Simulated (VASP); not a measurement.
# Si (Ia-3) in VASP: further runs

Si is run at these levels: PBE; tasks: single point.

Everything below comes from runs of VASP 6.6.1. Logs are shortened: lines on timing, memory, paths and dates and some standing lists are left out, and cuts for length are marked.

**1. The cell of the first run**

Symmetry: Ia-3, No. 206, cubic system. Conventional cell: a = 6.622 Å, b = 6.622 Å, c = 6.622 Å, α = 90.00°, β = 90.00°, γ = 90.00°. Within 3.1 Å of Si (site symmetry 3) lie 4 Si at 2.36 to 2.38 Å.

**2. Single point, PBE**

INCAR reads:

```
SYSTEM = Si
ALGO = Normal ; EDIFF = 1E-6
ENCUT = 520 ; GGA = PE
ISIF = 2 ; ISMEAR = 0
LASPH = .TRUE. ; LCHARG = .FALSE.
LREAL = .FALSE. ; LWAVE = .FALSE.
NBANDS = 26 ; NELM = 100
PREC = Accurate ; SIGMA = 0.1
```

KPOINTS reads:

```
k-points
0
G
  6 6 6
  0 0 0
```

POSCAR reads:

```
Si
1.0
   -3.3109000000      3.3109000000      3.3109000000
    3.3109000000     -3.3109000000      3.3109000000
    3.3109000000      3.3109000000     -3.3109000000
Si
8
Direct
    0.2060000000      0.2060000000      0.2060000000
    0.5000000000      0.0000000000      0.2940000000
    0.2940000000      0.5000000000      0.0000000000
    0.0000000000      0.2940000000      0.5000000000
    0.7940000000      0.7940000000      0.7940000000
    0.5000000000      0.0000000000      0.7060000000
    0.7060000000      0.5000000000      0.0000000000
    0.0000000000      0.7060000000      0.5000000000
```

Potentials or basis: VASP PAW PBE potentials, release 64 (Si).

Launch:

```
$ cat potpaw_PBE.64/Si/POTCAR > POTCAR
$ mpirun -np 1 vasp_std > vasp.out
```

OUTCAR:

```text
SYSTEM = Si
   EDIFF = 1E-6
   ENCUT = 520
   GGA = PE
   ISIF = 2
   ISMEAR = 0
   LASPH = .TRUE.
   LREAL = .FALSE.
   NELM = 100
   PREC = Accurate

 ion  position               nearest neighbor table
   1  0.206  0.206  0.206-   5 2.36   3 2.38   4 2.38   2 2.38
   2  0.500  0.000  0.294-   6 2.36   4 2.38   1 2.38   3 2.38
   3  0.294  0.500  0.000-   7 2.36   2 2.38   1 2.38   4 2.38
   4  0.000  0.294  0.500-   8 2.36   2 2.38   1 2.38   3 2.38
   5  0.794  0.794  0.794-   1 2.36   6 2.38   7 2.38   8 2.38
   6  0.500  0.000  0.706-   2 2.36   8 2.38   7 2.38   5 2.38
   7  0.706  0.500  0.000-   3 2.36   5 2.38   8 2.38   6 2.38
   8  0.000  0.706  0.500-   4 2.36   6 2.38   5 2.38   7 2.38

  LATTYP: Found a body centered cubic cell.
 ALAT       =     6.6218000000

  Lattice vectors:

 A1 = (  -3.3109000000,   3.3109000000,   3.3109000000)
 A2 = (   3.3109000000,  -3.3109000000,   3.3109000000)
 A3 = (   3.3109000000,   3.3109000000,  -3.3109000000)

Analysis of symmetry for initial positions (statically):
=====================================================================
 Subroutine PRICEL returns:
 Original cell was already a primitive cell.

 Routine SETGRP: Setting up the symmetry group for a
 body centered cubic supercell.

 Subroutine GETGRP returns: Found 24 space group operations
 (whereof  6 operations were pure point group operations)
 out of a pool of 48 trial point group operations.

The static configuration has the point symmetry S_6 .
 The point group associated with its full space group is T_h .

Analysis of symmetry for dynamics (positions and initial velocities):
=====================================================================
 Subroutine PRICEL returns:
 Original cell was already a primitive cell.

 Routine SETGRP: Setting up the symmetry group for a
 body centered cubic supercell.

 Subroutine GETGRP returns: Found 24 space group operations
 (whereof  6 operations were pure point group operations)
 out of a pool of 48 trial point group operations.

The dynamic configuration has the point symmetry S_6 .
 The point group associated with its full space group is T_h .

 Subroutine INISYM returns: Found 24 space group operations
 (whereof  6 operations are pure point group operations),
 and found     1 'primitive' translations

----------------------------------------------------------------------------------------

                                     Primitive cell

  volume of cell :     145.1771

  direct lattice vectors                    reciprocal lattice vectors
    -3.310900000  3.310900000  3.310900000     0.000000000  0.151016340  0.151016340
     3.310900000 -3.310900000  3.310900000     0.151016340  0.000000000  0.151016340
     3.310900000  3.310900000 -3.310900000     0.151016340  0.151016340  0.000000000

  length of vectors
     5.734647019  5.734647019  5.734647019     0.213569356  0.213569356  0.213569356

  position of ions in fractional coordinates (direct lattice)
     0.206000000  0.206000000  0.206000000
     0.500000000  0.000000000  0.294000000
     0.294000000  0.500000000  0.000000000
     0.000000000  0.294000000  0.500000000
     0.794000000  0.794000000  0.794000000
     0.500000000  0.000000000  0.706000000
     0.706000000  0.500000000  0.000000000
     0.000000000  0.706000000  0.500000000

  ion indices of the primitive-cell ions
   primitive index   ion index
                 1           1
                 2           2
                 3           3
                 4           4
                 5           5
                 6           6
                 7           7
                 8           8

----------------------------------------------------------------------------------------

 KPOINTS: k-points

Automatic generation of k-mesh.
 Grid dimensions read from file:
 generate k-points for:    6    6    6

 Generating k-lattice:

  Cartesian coordinates                     Fractional coordinates (reciprocal lattice)
     0.000000000  0.025169390  0.025169390     0.166666667  0.000000000  0.000000000
     0.025169390  0.000000000  0.025169390     0.000000000  0.166666667  0.000000000
     0.025169390  0.025169390  0.000000000     0.000000000  0.000000000  0.166666667

  Length of vectors
     0.035594893  0.035594893  0.035594893

  Shift w.r.t. Gamma in fractional coordinates (k-lattice)
     0.000000000  0.000000000  0.000000000

 Subroutine IBZKPT returns following result:
 ===========================================

 Found     18 irreducible k-points:

 Following reciprocal coordinates:
            Coordinates               Weight
  0.000000  0.000000  0.000000      1.000000
  0.166667  0.000000  0.000000     12.000000
  0.333333  0.000000  0.000000     12.000000
  0.500000  0.000000  0.000000      6.000000
  0.166667  0.166667  0.000000     24.000000
  0.333333  0.166667  0.000000     24.000000
[... 10 lines left out ...]
  0.500000  0.500000  0.333333     12.000000
  0.500000  0.500000  0.500000      1.000000
   k-points           NKPTS =     18   k-points in BZ     NKDIM =     18   number of bands    NBANDS=     26
   number of dos      NEDOS =    301   number of ions     NIONS =      8
   total plane-waves  NPLWV = 110592
   dimension x,y,z NGX =    48 NGY =   48 NGZ =   48
   dimension x,y,z NGXF=    96 NGYF=   96 NGZF=   96
   ions per type =               8
   NGX,Y,Z   is equivalent  to a cutoff of  13.92, 13.92, 13.92 a.u.
   NGXF,Y,Z  is equivalent  to a cutoff of  27.83, 27.83, 27.83 a.u.
 SYSTEM =  Si
   PREC   = accura    normal or accurate (medium, high low for compatibility)
   ISTART =      0    job   : 0-new  1-cont  2-samecut
   ICHARG =      2    charge: 1-file 2-atom 10-const
   ISPIN  =      1    spin polarized calculation?
   LNONCOLLINEAR =      F non collinear calculations
   LSORBIT =      F    spin-orbit coupling
   LASPH  =      T    aspherical Exc in radial PAW
   ENCUT  =  520.0 eV  38.22 Ry    6.18 a.u.  10.66 10.66 10.66*2*pi/ulx,y,z
   NELM   =    100;   NELMIN=  2; NELMDL= -5     # of ELM steps
   EDIFF  = 0.1E-05   stopping-criterion for ELM
   LREAL  =      F    real-space projection
   EDIFFG = 0.1E-04   stopping-criterion for IOM
   NSW    =      0    number of steps for IOM
   IBRION =     -1    ionic relax: 0-MD 1-quasi-New 2-CG
   NFREE  =      0    steps in history (QN), initial steepest desc. (CG)
   ISIF   =      2    stress and relaxation
   ISYM   =      2    0-nonsym 1-usesym 2-fastsym
   POTIM  = 0.5000    time-step for ionic-motion
   TEBEG  =    0.0;   TEEND  =   0.0 temperature during run
   PSTRESS=    0.0 pullay stress
   NELECT =      32.0000    total number of electrons
   NUPDOWN=      -1.0000    fix difference up-down
   EMIN   =  10.00;   EMAX   =-10.00  energy-range for DOS
   EFERMI =   0.00;   METHOD = LEGACY
   ISMEAR =     0;   SIGMA  =   0.10  broadening in eV -4-tet -1-fermi 0-gaus
   EFERMI_NEDOS =   21; number of points for ismear=-14 and -15
   IALGO  =     38    algorithm
   IMIX   =      4    mixing-type and parameters
     AMIX     =   0.40;   BMIX     =  1.00
     AMIX_MAG =   1.60;   BMIX_MAG =  1.00
  volume/ion in A,a.u.               =      18.15       122.46
  Fermi-wavevector in a.u.,A,eV,Ry     =   0.988915  1.868778 13.305844  0.977952
  Thomas-Fermi vector in A             =   2.120476
   LORBIT       =      0    0 simple, 1 ext, 2 COOP (PROOUT), +10 PAW based schemes
   GGA     = PE    functional components
   LHFCALC =     F    Hartree Fock is set to
   AEXX    =    0.0000 exact exchange contribution
   IVDW    =     0    specifies the selected vdW correction
   LEPSILON=     F    determine dielectric tensor
   LRPA    =     F    only Hartree local field effects (RPA)
 non-spin polarized calculation
 Gauss-broadening in eV      SIGMA  =   0.10
  energy-cutoff  :      520.00
  volume of cell :      145.18
 maximum number of plane-waves:      3936
 NGX is ok and might be reduce to    48
   NGX = 21   NGY = 21   NGZ = 21

 number of electron      31.9999998 magnetization

 Free energy of the ion-electron system (eV)
  ---------------------------------------------------
  ext. energy  EPLUGINS =         0.00000000
  ---------------------------------------------------
  free energy    TOTEN  =       -42.10960764 eV

  energy without entropy =      -42.10494602  energy(sigma->0) =      -42.10727683

 E-fermi :   7.1540     XC(G=0): -10.0006

 val. band max:        7.0598538970   @ k =   0.5000   0.5000   0.3333
 cond. band min:       7.1967880138   @ k =   0.5000   0.5000   0.3333
 fundamental gap:      0.1369341168
 Fermi energy:         7.1539684302

 k-point     1 :       0.0000    0.0000    0.0000
  band No.  band energies     occupation
      1      -5.5407      2.00000
      2      -1.1981      2.00000
      3      -0.7402      2.00000
      4      -0.7402      2.00000
      5      -0.7402      2.00000
      6       0.7072      2.00000
[... 18 lines left out ...]
     25      12.5386      0.00000
     26      13.0009      0.00000

 k-point     2 :       0.1667    0.0000    0.0000
  band No.  band energies     occupation
      1      -5.3692      2.00000
      2      -1.7190      2.00000
      3      -1.3107      2.00000
      4      -1.1155      2.00000
      5      -0.5104      2.00000
      6       0.4603      2.00000
[... 18 lines left out ...]
     25      12.4213      0.00000
     26      12.5584      0.00000

 k-point     3 :       0.3333    0.0000    0.0000
  band No.  band energies     occupation
      1      -4.8590      2.00000
      2      -2.9179      2.00000
      3      -1.6869      2.00000
      4      -1.5673      2.00000
      5      -0.3265      2.00000
      6       0.0729      2.00000
[... 18 lines left out ...]
     25      11.7605      0.00000
     26      12.1177      0.00000

 k-point     4 :       0.5000    0.0000    0.0000
  band No.  band energies     occupation
      1      -4.0267      2.00000
      2      -4.0267      2.00000
      3      -1.7693      2.00000
      4      -1.7693      2.00000
      5      -0.1853      2.00000
      6      -0.1853      2.00000
[... 18 lines left out ...]
     25      11.8494      0.00000
     26      11.8494      0.00000

 k-point     5 :       0.1667    0.1667    0.0000
  band No.  band energies     occupation
      1      -5.0283      2.00000
      2      -2.2626      2.00000
      3      -2.1554      2.00000
      4      -1.4600      2.00000
      5      -0.2220      2.00000
      6       0.4289      2.00000
[... 18 lines left out ...]
     25      11.8119      0.00000
     26      12.1658      0.00000

 k-point     6 :       0.3333    0.1667    0.0000
  band No.  band energies     occupation
      1      -4.3570      2.00000
      2      -3.3838      2.00000
      3      -2.5091      2.00000
      4      -1.6855      2.00000
      5       0.0674      2.00000
      6       0.2416      2.00000
[... 253 lines left out ...]
 k-point    15 :      -0.3333    0.5000    0.1667
  band No.  band energies     occupation
      1      -4.0378      2.00000
      2      -3.1403      2.00000
      3      -3.1060      2.00000
      4      -1.2181      2.00000
      5      -0.7602      2.00000
      6      -0.2053      2.00000
[... 18 lines left out ...]
     25      11.2141      0.00000
     26      11.3950      0.00000

 k-point    16 :      -0.3333    0.3333    0.3333
  band No.  band energies     occupation
      1      -4.2043      2.00000
      2      -2.7645      2.00000
      3      -2.7358      2.00000
      4      -1.5132      2.00000
      5      -1.4911      2.00000
      6      -0.2218      2.00000
[... 18 lines left out ...]
     25      11.2565      0.00000
     26      11.6340      0.00000

 k-point    17 :       0.5000    0.5000    0.3333
  band No.  band energies     occupation
      1      -3.4469      2.00000
      2      -3.4447      2.00000
      3      -2.9073      2.00000
      4      -1.6393      2.00000
      5      -1.1289      2.00000
      6      -1.1253      2.00000
[... 18 lines left out ...]
     25      11.1593      0.00000
     26      11.1827      0.00000

 k-point    18 :       0.5000    0.5000    0.5000
  band No.  band energies     occupation
      1      -3.0671      2.00000
      2      -3.0671      2.00000
      3      -3.0671      2.00000
      4      -1.7617      2.00000
      5      -1.7617      2.00000
      6      -1.7617      2.00000
[... 18 lines left out ...]
     25      10.8439      0.00000
     26      10.8439      0.00000

------------------------ aborting loop because EDIFF is reached ----------------------------------------

  FORCE on cell =-STRESS in cart. coord.  units (eV):
  Direction    XX          YY          ZZ          XY          YZ          ZX
  --------------------------------------------------------------------------------------
  -------------------------------------------------------------------------------------
  Total        0.8196741      0.8196741      0.8196741      0.0000000      0.0000000      0.0000000
  in kB        9.0459382      9.0459382      9.0459382      0.0000000      0.0000000      0.0000000
  external PRESSURE =       9.0459382 kB  Pullay stress =       0.0000000 kB

 VOLUME and BASIS-vectors are now :
 -----------------------------------------------------------------------------
  energy-cutoff  :      520.00
  volume of cell :      145.18
      direct lattice vectors                 reciprocal lattice vectors
    -3.310900000  3.310900000  3.310900000     0.000000000  0.151016340  0.151016340
     3.310900000 -3.310900000  3.310900000     0.151016340  0.000000000  0.151016340
     3.310900000  3.310900000 -3.310900000     0.151016340  0.151016340  0.000000000

 POSITION                                       TOTAL-FORCE (eV/Angst)
 -----------------------------------------------------------------------------------
      0.68205      0.68205      0.68205        -0.122785     -0.122785     -0.122785
     -0.68205      2.62885      0.68205         0.122785      0.122785     -0.122785
      0.68205     -0.68205      2.62885        -0.122785      0.122785      0.122785
      2.62885      0.68205     -0.68205         0.122785     -0.122785      0.122785
      2.62885      2.62885      2.62885         0.122785      0.122785      0.122785
      0.68205      3.99295     -0.68205        -0.122785     -0.122785      0.122785
     -0.68205      0.68205      3.99295         0.122785     -0.122785     -0.122785
      3.99295     -0.68205      0.68205        -0.122785      0.122785     -0.122785
 -----------------------------------------------------------------------------------
    total drift:                               -0.000000     -0.000000      0.000000

  FREE ENERGIE OF THE ION-ELECTRON SYSTEM (eV)
  ---------------------------------------------------
  free  energy   TOTEN  =       -42.1096076404 eV

  energy  without entropy=      -42.1049460243  energy(sigma->0) =      -42.10727683
```

It took 35 s on 1 thread of Intel Xeon 6975P-C (Granite Rapids), shared host; peak memory 0.31 GiB.

What came out:

| Property | Result |
| --- | --- |
| Free energy | -42.1096 eV |
| Pressure | 0.9 GPa |
| Largest force | 0.213 eV/Å |
| Band gap on the k mesh | zero (bands 16 and 17 overlap by 0.23 eV) |

Forces in eV/Å, atoms in the order of the input:
```
Si  -0.123 -0.123 -0.123
Si   0.123  0.123 -0.123
Si  -0.123  0.123  0.123
Si   0.123 -0.123  0.123
Si   0.123  0.123  0.123
Si  -0.123 -0.123  0.123
Si   0.123 -0.123 -0.123
Si  -0.123  0.123 -0.123
```

Caveat: semilocal functionals underestimate gaps, so a narrow gap can read as zero.

**3. Single point, PBE**

INCAR reads:

```
PREC = Accurate
ENCUT = 520
EDIFF = 1E-6
ISMEAR = 0
SIGMA = 0.1
LREAL = F
LASPH = T
NELM = 80
ALGO = Normal
ISIF = 2
LWAVE = F
LCHARG = F
GGA = PE
NBANDS = 26
```

KPOINTS reads:

```
regular mesh
0
Gamma
  8 8 8
```

POSCAR is that of step 2.

Potentials or basis: VASP PAW PBE potentials, release 64 (Si).

Launch:

```
$ cat potpaw_PBE.64/Si/POTCAR > POTCAR
$ mpirun -np 1 vasp_std > vasp.out
```

Run time: 72 s. Hardware: 1 thread of Intel Xeon 6975P-C (Granite Rapids), shared host; peak memory 0.34 GiB.

The run converged. Its results:

```
Free energy            : -42.1147 eV
Pressure               : 0.9 GPa
Largest force          : 0.181 eV/Å
Band gap on the k mesh : zero (bands 16 and 17 overlap by 0.21 eV)
```

Forces in eV/Å, atoms in the order of the input:
```
Si  -0.105 -0.105 -0.105
Si   0.105  0.105 -0.105
Si  -0.105  0.105  0.105
Si   0.105 -0.105  0.105
Si   0.105  0.105  0.105
Si  -0.105 -0.105  0.105
Si   0.105 -0.105 -0.105
Si  -0.105  0.105 -0.105
```

Levels at points of the mesh, in eV from the Fermi level:
```
           k point  band 14  band 15  band 16  band 17  band 18  band 19
(0.00, 0.00, 0.00)    -1.51    -1.51    -0.79     1.75     1.75     1.75
(0.50, 0.00, 0.00)    -2.11    -1.32    -1.32     0.36     0.36     2.00
(0.50, 0.50, 0.50)    -0.71     0.23     0.23     0.23     2.85     2.85
```

Caveat: semilocal functionals underestimate gaps, so a narrow gap can read as zero.

(Part 1 of 2 ends here.)
